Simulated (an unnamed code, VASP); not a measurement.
## CuSi54C54 (start site: Cu_i (void)) in two plane-wave programs

One calculation is typed for both programs; each brings its own data sets. How far apart do they land? The cell is taken from a series of runs on this material, whose earlier steps may have relaxed, scaled, displaced or heated it; both programs get it as it stands.

Calculated with the unnamed code; plane waves, with VASP 6.6.1 beside it; r2SCAN.

## 1. The starting structure

The cell holds 109 atoms: 54 Si, 54 C and 1 Cu. Its edges and angles: a = 9.236 Å, b = 9.236 Å, c = 15.108 Å, α = 90.0°, β = 90.0°, γ = 120.0°. It derives from SiC (SiC (P6_3mc)). Nearest the centre at fractional (0.111, 0.222, 0.437): Cu109 at 0.34 Å, C80 at 2.07 Å, C56 at 2.08 Å, C62 at 2.10 Å, Si29 at 2.11 Å, Si5 at 2.11 Å, Si11 at 2.13 Å, C59 at 2.39 Å. The cell carries charge +2.

## 2. The unnamed code: single point, r2SCAN

The unnamed code runs on its PAW soft_1 files.

A single point takes one fixed geometry, so differences don't come from the geometry; what else differs is listed under the comparison.

input.yaml

```yaml
crystal:
  checkpoint: "../qp2_M1.relax.run"
  host: checkpoint
total_charge: 2
basis:
  ecutwfc: 500
  xc_grid: 2
hamiltonian:
  xc: r2scan
  pseudopotentials: { kind: paw, paw: { folder: soft_1 } }
kpoints:
  mp_grid: { grid: [2, 2, 2], shift: [0.5, 0.5, 0.5] }
magnetization:
  spin_polarized: true
  initial_magnetization: 1
  spin_locking: { lock_magnetization: hard }
scf:
  occupations: { method: fermi_dirac, width: 0.01 }
  max_iter: 60
output:
  forces: true
  eigenvalues: true
  charged_corrections:
    epsilon: [7.09, 7.09, 7.35]
    static_epsilon: [10.43, 10.43, 10.95]
    defect_position: [0.111111, 0.222222, 0.437048]
  eigenstates: { localisation: true }
  populations: true
  efg: {}
checkpoint:
  read: "../qp2_M1.relax.run"
  write: "../qp2_M1.point.run"
  compress: false
  write_wavefunctions: false
  write_every: 100000
```

On the command line:

```console
dft run input.yaml --threads 4 --pin off --max-ram 15073MiB --backend cpu --events-out ev --progress --plain --runs-dir out
```

Numbers of over 12 decimals in the logs are rounded to 6 here.

The program printed:

```text
Warning: This run holds its total moment fixed (magnetization.spin_locking.lock_magnetization: hard) and mixes its density by anderson or broyden (scf.mixing.algorithm, typed or taken by auto). Slabs with a fixed moment have converged under broyden above another state at the same moment, at the default mixing steps and at smaller ones, and under scf.lower_state_search: standard, light or off a state that such a mixer [...]
crystal.checkpoint: the structure is that of <dir>, a `relax` run, at its step 8: its result, under r2scan at a charge of 2 e; 109 atoms read, 0 with a starting moment; crystal.structure_sha256 for this input is
Engine: dft, aarch64-unknown-linux-gnu
Pseudopotentials: kind: paw
Pseudopotential: Si, paw, valence charge 4, recommended cutoff 500 eV (meta_gga), soft_1/Si.paw
Pseudopotential: C, paw, valence charge 4, recommended cutoff 500 eV (meta_gga), soft_1/C.paw
Pseudopotential: Cu, paw, valence charge 19, recommended cutoff 500 eV (meta_gga), soft_1/Cu.paw
Functional definition: r2SCAN
  parameter k0 = 0.174
  parameter k1 = 0.065
  parameter a1 = 4.9479
  exchange = r2scan_x(k0 = k0, k1 = k1, a1 = a1)
  correlation = r2scan_c
Crystal: 109 atoms, lattice volume = 1116.095 Å³
Basis set: ecut = 500 eV, 28399 PW (Γ), exchange–correlation on 144×144×240 points (8 copies of the dense FFT grid, shifted against one another)
Bands: 334, of which v1, the nominal top of the filled ones, is band 225 counted from 1 (224 counted from 0)
Symmetry: 1 space group operations
Space group: P1 (ITA 1), of the structure as read, at distance tolerance 1.0e-4 Å
Magnetic group: BNS 1.1 (UNI 1), of the structure as read, at distance tolerance 1.0e-4 Å
k-points: 4 of 8 (time reversal used)
Non-local potential: Si, projectors of the file, l = 0: 2, l = 1: 2, l = 2: 1
Non-local potential: C, projectors of the file, l = 0: 2, l = 1: 2, l = 2: 1
Non-local potential: Cu, projectors of the file, l = 0: 3, l = 1: 2, l = 2: 3, l = 3: 1
PAW form: soft (Blöchl's): semilocal exchange-correlation on the pseudo side does not see the compensation charge
PAW frozen core: Si, regenerated for the run's functional (the file was generated under x = pbe(κ = 0.804, μ = 0.219515), c = pbe(β = 0.066725))
PAW frozen core: C, regenerated for the run's functional (the file was generated under x = pbe(κ = 0.804, μ = 0.219515), c = pbe(β = 0.066725))
PAW frozen core: Cu, regenerated for the run's functional (the file was generated under x = pbe(κ = 0.804, μ = 0.219515), c = pbe(β = 0.066725))
PAW one-centre angular grid: Si, 302 points (default); XC on 160 Gauss nodes
PAW one-centre angular grid: C, 302 points (default); XC on 219 of its mesh's 2255 points in the sphere
PAW one-centre angular grid: Cu, 590 points (default); XC on 160 Gauss nodes
Initial density: read from a saved state, or passed on in memory by an earlier SCF of this step, an earlier step, the calling program or the single point that the run made first
Stability of the state it starts from, as read at its close in the collinear treatment: not read, because the mixer in use, unlike msr1, does not test its closes by its own steps (another_mixer); its run was given moments
Starting moments: Σ|m| = 1 μB on 109 of 109 sites; this step starts from the density that it was given
Initial wavefunctions: pseudopotential atomic-orbital guess — the wavefunctions supplied were not used: k-point sampling differs
Functional: x = r2scan, c = r2scan; τ floored in thin density (d = 2e-4 eV/Å³)
iter 1 solved again at ethr=2.02e-5 eV; its pass at ethr=3.10e-3 eV (dr2=9.07e-2 eV) is discarded
SCF iter   1: F=—  HF=-54778.442059 eV  |F-HF|=—  |Δ(HF+E_count)|=         —  Δρ=1.74e-3 (↑1.54e-3 ↓1.74e-3)  dr2=8.78e-2  dr2_τ=1.24e-3  dr2_m=6.96e-3  M=1.000 μB ∫|m|=1.152 μB  β_m=1.20  ethr=2.02e-5  ⟨swp⟩=9.9  Hψ=19560  notcnv=0  defer=4
preconditioner: auto → Kerker (q_TF=auto, 2.344 Å⁻¹)  [metal: Δε(μ)=0.012 eV  Ē_g=12.689 eV  σ=0.010 eV  W_gap=0.29  n_scr=244 (ndim 8)  ℏωp=23.3 eV  f_vac=0.000  D(μ)=25.17/eV (n_scr^D=146)]
spin=Collinear: Kerker preconditioning applied to the charge; magnetization (m = ρ↑ − ρ↓) channel mixes plain (no charge-response kernel on spin).
SCF iter   2: F=—  HF=-54778.453214 eV  |F-HF|=—  |Δ(HF+E_count)|=   1.12e-2  Δρ=1.07e-3 (↑1.06e-3 ↓1.07e-3)  dr2=5.21e-2  dr2_τ=1.00e-4  dr2_m=2.96e-4  M=1.000 μB ∫|m|=1.161 μB  β_m=1.20  ethr=1.96e-5  ⟨swp⟩=5.0  Hψ=5229  notcnv=0  defer=2  κ⁻¹=1.0e0(r=1)
[...]
k-point 3 ↓: bands = [... 221 lower, 9.1720, 9.4168, 9.4415, 9.6251, 12.1947, 12.3441, 12.7335, 12.8985, ... 105 higher]
--- Löwdin populations: 109 sites ---
  site symbol       q [e]    m [muB]
     0     Si      2.9183    -0.0031
     1     Si      2.9929    -0.0017
     2     Si      2.9362    -0.0016
     3     Si      2.9249    -0.0024
     4     Si      3.0324    -0.0022
     5     Si      2.9317    -0.0029
     6      C      4.9692     0.0248
     7      C      4.9815     0.0406
     8      C      4.9580     0.0178
     9      C      4.9594     0.0178
    10      C      4.9479     0.0115
    11      C      4.9588     0.0183
    12     Si      2.9171    -0.0029
    13     Si      2.9929    -0.0043
    14     Si      2.9363    -0.0016
    15     Si      2.9318    -0.0019
    16     Si      3.0350    -0.0019
    17     Si      2.9313    -0.0028
    18      C      4.9692     0.0243
    19      C      4.9821     0.0381
    20      C      4.9581     0.0168
    21      C      4.9599     0.0149
    22      C      4.9475     0.0142
    23      C      4.9598     0.0205
[...]
101     Si      2.9314    -0.0030
   102      C      4.9700     0.0274
   103      C      4.9701     0.0320
   104      C      4.9570     0.0186
   105      C      4.9584     0.0193
   106      C      4.9611     0.0111
   107      C      4.9601     0.0201
   108     Cu     18.0112     0.0361
  spilling = 0.009937 (of n_electrons = 449.000000)
```

Wall time 12 min (4 threads of Arm Neoverse V1, shared host); peak memory 9.2 GiB.

## 3. VASP: single point, r2SCAN

The same cell, functional, mesh and smearing now go to VASP, with its own data sets.

Lines of VASP's logs that name or quote its potential files are left out.

INCAR

```
SYSTEM = CuSi54C54
PREC = Accurate
ENCUT = 580
EDIFF = 1E-06
NELM = 200
ISMEAR = -1
SIGMA = 0.01
LREAL = Auto
ALGO = Normal
METAGGA = R2SCAN
LASPH = .TRUE.
NELECT = 441
NBANDS = 296
ISPIN = 2
MAGMOM = 0 0 0 0 0 0 0 0 0 0 0 0 0 0 0 0 0 0 0 0 0 0 0 0 0 0 0 0 0 0 0 0 0 0 0 0 0 0 0 0 0 0 0 0 0 0 0 0 0 0 0 0 0 0 0.02 0.02 0.01 0.01 0.01 0.01 0.02 0.02 0.01 0.01 0.01 0.01 0.02 0.01 0.01 0.01 0.01 0.01 0.02 0.01 0.01 0.01 0.01 0.01 0.02 0.02 0.01 0.01 0.01 0.01 0.02 0.01 0.01 0.01 0.01 0.01 0.02 0.01 0.01 0.01 0.01 0.01 0.02 0.01 0.01 0.01 0.01 0.01 0.02 0.02 0.01 0.01 0.01 0.01 0.04
LMAXMIX = 4
LORBIT = 11
LWAVE = .FALSE.
LCHARG = .FALSE.
ISIF = 2
ISYM = 0
NUPDOWN = 1
GGA_COMPAT = .FALSE.
LMIXTAU = .TRUE.
```

POSCAR

```
CuSi54C54
1.0
    9.2359949282      0.0000000000      0.0000000000
   -4.6179974641      7.9986062370      0.0000000000
    0.0000000000      0.0000000000     15.1078644027
Si C Cu
54 54 1
Direct
    0.1121067878      0.2215870780      0.8336022746
    0.2269467703      0.1057367505      0.3280807473
    0.2223558800      0.1108712962      0.6682892267
    0.1109003444      0.2221677616      0.1653611457
    0.9942155383      0.9911246641      0.5046146933
[... 2 atom lines left out ...]
    0.2275379007      0.4580810714      0.3280452609
    0.2225044521      0.4451414592      0.6683667595
[... 1 atom line left out ...]
    0.9945958392      0.3391510421      0.5048915197
[... 2 atom lines left out ...]
    0.2206304388      0.7784694176      0.3325219483
[... 2 atom lines left out ...]
    0.9993877999      0.6677748053      0.5001611151
[... 2 atom lines left out ...]
    0.5546875783      0.1126551713      0.3325378437
[... 2 atom lines left out ...]
    0.3326940487      0.0005272027      0.5003763058
[... 2 atom lines left out ...]
    0.5583625253      0.4474443576      0.3318974553
[... 2 atom lines left out ...]
    0.3418347867      0.3390005464      0.5048572012
[... 2 atom lines left out ...]
    0.5550057500      0.7784110745      0.3325280821
[... 2 atom lines left out ...]
    0.3328567287      0.6685023182      0.5003905537
[... 2 atom lines left out ...]
    0.8752643140      0.1057357422      0.3280470639
    0.8885571953      0.1110772529      0.6683689728
[... 1 atom line left out ...]
    0.6648095913      0.0005013860      0.5003362035
[... 2 atom lines left out ...]
    0.8860888883      0.4473785243      0.3319351413
[... 2 atom lines left out ...]
    0.6655381289      0.3338910470      0.5002219228
[... 2 atom lines left out ...]
    0.8858988930      0.7748831933      0.3318014953
[... 2 atom lines left out ...]
    0.6655546711      0.6676199990      0.5001305992
[... 2 atom lines left out ...]
    0.9941103994      0.9922128973      0.3732997682
    0.1112789798      0.2223331896      0.7085570393
    0.2222923953      0.1107593921      0.2059251869
    0.2221349969      0.1111168964      0.5429559391
[... 2 atom lines left out ...]
    0.9950472837      0.3383759379      0.3727720688
[... 1 atom line left out ...]
    0.2226256288      0.4455054216      0.2058876399
    0.2225548566      0.4470904621      0.5428765546
[... 2 atom lines left out ...]
    0.9987069081      0.6675462832      0.3746115542
[... 2 atom lines left out ...]
    0.2212201993      0.7785037704      0.5416983981
[... 2 atom lines left out ...]
    0.3335763475      0.9996376167      0.3747293491
[... 2 atom lines left out ...]
    0.5548654450      0.1121280304      0.5416887790
[... 2 atom lines left out ...]
    0.3407893141      0.3388956190      0.3732128739
[... 2 atom lines left out ...]
    0.5594853387      0.4476310449      0.5436768850
[... 2 atom lines left out ...]
    0.3338988549      0.6708724543      0.3747050135
[... 2 atom lines left out ...]
    0.5549842247      0.7784907601      0.5416830964
[... 2 atom lines left out ...]
    0.6624073357      0.9995339991      0.3746333163
[... 1 atom line left out ...]
    0.8876477252      0.1105389178      0.2058909672
    0.8865626423      0.1110461791      0.5426917537
[... 2 atom lines left out ...]
    0.6657570729      0.3346594305      0.3745765617
[... 2 atom lines left out ...]
    0.8858809681      0.4474762853      0.5436128628
[... 2 atom lines left out ...]
    0.6657460235      0.6675808828      0.3745465742
[... 2 atom lines left out ...]
    0.8855721431      0.7737060095      0.5437305711
[... 1 atom line left out ...]
    0.1099057474      0.2233682963      0.4148348349
```

KPOINTS

```
Points of the shifted mesh
8
Reciprocal
 0.2500000000  0.2500000000  0.2500000000 1
 0.2500000000  0.2500000000  0.7500000000 1
 0.2500000000  0.7500000000  0.2500000000 1
 0.2500000000  0.7500000000  0.7500000000 1
 0.7500000000  0.2500000000  0.2500000000 1
 0.7500000000  0.2500000000  0.7500000000 1
 0.7500000000  0.7500000000  0.2500000000 1
 0.7500000000  0.7500000000  0.7500000000 1
```

PAW data sets: Si, C and Cu (PBE family, release 64).

On the command line:

```console
export OMP_NUM_THREADS=3
mpirun -np 1 vasp_std
```

The program printed:

```text
[banner, memory and clock lines left out]
running    1 mpi-ranks, on    1 nodes
[...]
Offloading initialized ...    1 GPUs detected
[...]
|                                                                             |
|               ----> ADVICE to this user running VASP <----                  |
|                                                                             |
|     You enforced a specific xc type in the INCAR file but a different       |
|     [... a line on the potential file left out ...]
|     I HOPE YOU KNOW WHAT YOU ARE DOING!                                     |
|                                                                             |

 LDA part: xc-table for (None), standard interpolation
 POSCAR, INCAR and KPOINTS ok, starting setup
[...]
entering main loop
       N       E                     dE             d eps       ncg     rms          rms(c)
DAV:   1     0.180937943650E+04    0.18094E+04   -0.21528E+05  9472   0.154E+03
DAV:   2    -0.923887035180E+03   -0.27333E+04   -0.25044E+04 10944   0.301E+02
DAV:   3    -0.121505145004E+04   -0.29116E+03   -0.28153E+03 11672   0.982E+01
DAV:   4    -0.123186623840E+04   -0.16815E+02   -0.16722E+02 13784   0.276E+01
DAV:   5    -0.123218247655E+04   -0.31624E+00   -0.31547E+00 12232   0.343E+00BRMIX: very serious problems
 the old and the new charge density differ
 old charge density:   443.00000 new  441.00000
    0.707E+01
DAV:   6    -0.107067114986E+04    0.16151E+03   -0.33386E+02 14624   0.911E+01    0.422E+01
DAV:   7    -0.106380498812E+04    0.68662E+01   -0.15535E+02 14480   0.117E+02    0.270E+01
DAV:   8    -0.106691272356E+04   -0.31077E+01   -0.28670E+01 16616   0.391E+01    0.118E+01
DAV:   9    -0.106681717562E+04    0.95548E-01   -0.81801E+00 16208   0.317E+01    0.433E+00
[...]
DAV:  17    -0.106699282796E+04   -0.37015E-05   -0.51821E-05 14296   0.184E-02    0.153E-02
DAV:  18    -0.106699282942E+04   -0.14591E-05   -0.50646E-06 10208   0.753E-03    0.709E-03
DAV:  19    -0.106699282943E+04   -0.10998E-07   -0.16236E-06  6520   0.456E-03
   1 F= -.10669928E+04 E0= -.10669894E+04  d E =-.689595E-02  mag=     0.9990
```

From OUTCAR (step 3):

```text
  energy  without entropy=    -1066.9859334812  energy(sigma->0) =    -1066.98938146

 magnetization (x)
# of ion       s       p       d       tot
------------------------------------------
    1       -0.001   0.000   0.000  -0.000
    2       -0.001   0.001   0.000   0.000
    3       -0.000   0.000   0.000  -0.000
    4       -0.000  -0.000   0.000  -0.001
    5       -0.000  -0.000   0.000  -0.000
    6       -0.001  -0.000   0.000  -0.001
[...]
107        0.000   0.006   0.000   0.006
  108        0.001   0.011   0.000   0.011
  109       -0.001   0.001   0.043   0.043
--------------------------------------------------
tot          0.005   0.578   0.043   0.625
```

The run ends at a pressure of -1.56 GPa, with forces up to 0.19 eV/Å.

## 4. Side by side

Known differences besides the potentials themselves: VASP starts from the moments at which the unnamed code ended; VASP keeps PBE cores, the unnamed code makes them for the functional; the cutoff is 500 eV in the unnamed code and 580 eV in VASP (PREC = Accurate, projectors in real space). Total energies have different zeros and are not compared.

The two programs side by side:

```csv
quantity,unnamed code,VASP,difference
"total moment, fixed by the input (μB)",1.00,1.00,0.00
```

Forces on 9 of the 109 atoms, those with the largest forces and the largest differences (eV/Å; atoms numbered as in POSCAR):

```csv
atom,"unnamed code x, y, z","VASP x, y, z"
Si2,"0.124, -0.033, -0.033","0.130, -0.038, -0.036"
Si26,"0.112, -0.134, -0.074","0.109, -0.133, -0.072"
Si37,"-0.069, 0.030, -0.102","-0.072, 0.033, -0.100"
Si43,"-0.081, 0.016, -0.101","-0.082, 0.013, -0.102"
Si46,"0.103, -0.067, -0.032","0.104, -0.070, -0.036"
Si50,"0.148, -0.065, -0.049","0.148, -0.058, -0.048"
C56,"0.011, 0.110, 0.002","0.011, 0.066, -0.013"
C62,"-0.077, 0.050, 0.079","-0.115, 0.072, 0.064"
C80,"-0.079, -0.042, 0.031","-0.042, -0.020, 0.017"
```

The forces differ by 5.0 meV/Å r.m.s., which is 12.1 % of the r.m.s. force of 0.042 eV/Å (both taken over all components). The cell carries a charge of +2 e against a uniform background, so its pressure also hangs on how the neutralising background is counted, and in a defect's cell a gap may be the spacing between its levels.

## 5. What came out

| Item | Value |
| --- | --- |
| r.m.s. force difference (single point, r2SCAN) | 5.0 meV/Å |

**Reading.** The r.m.s. force difference is 5.0 meV/Å (single point, r2SCAN), within the 12 meV/Å picked in this series as the mark of a large difference. The data sets hold unlike numbers of valence electrons (449 in the unnamed code and 441 in VASP), so part of the differences may come from the potentials. Such differences can come from data sets, numerical settings and the points named under the comparisons, not from the functional's error against experiment.

[Lines on the potential files, build, host, timing and source positions are cut from VASP's logs without a mark.]

[Logs are printed without paths, hosts, clocks, repeated set-up lines and the standing remarks that a program may print on its own settings, such as how far it seeks lower states.]

[Hosts, paths, dates, database ids (printed as entryN), source tags and the programs' standing remarks are cut or masked in the printed files.]

[VASP runs that did not converge can be left out without a line of their own.]
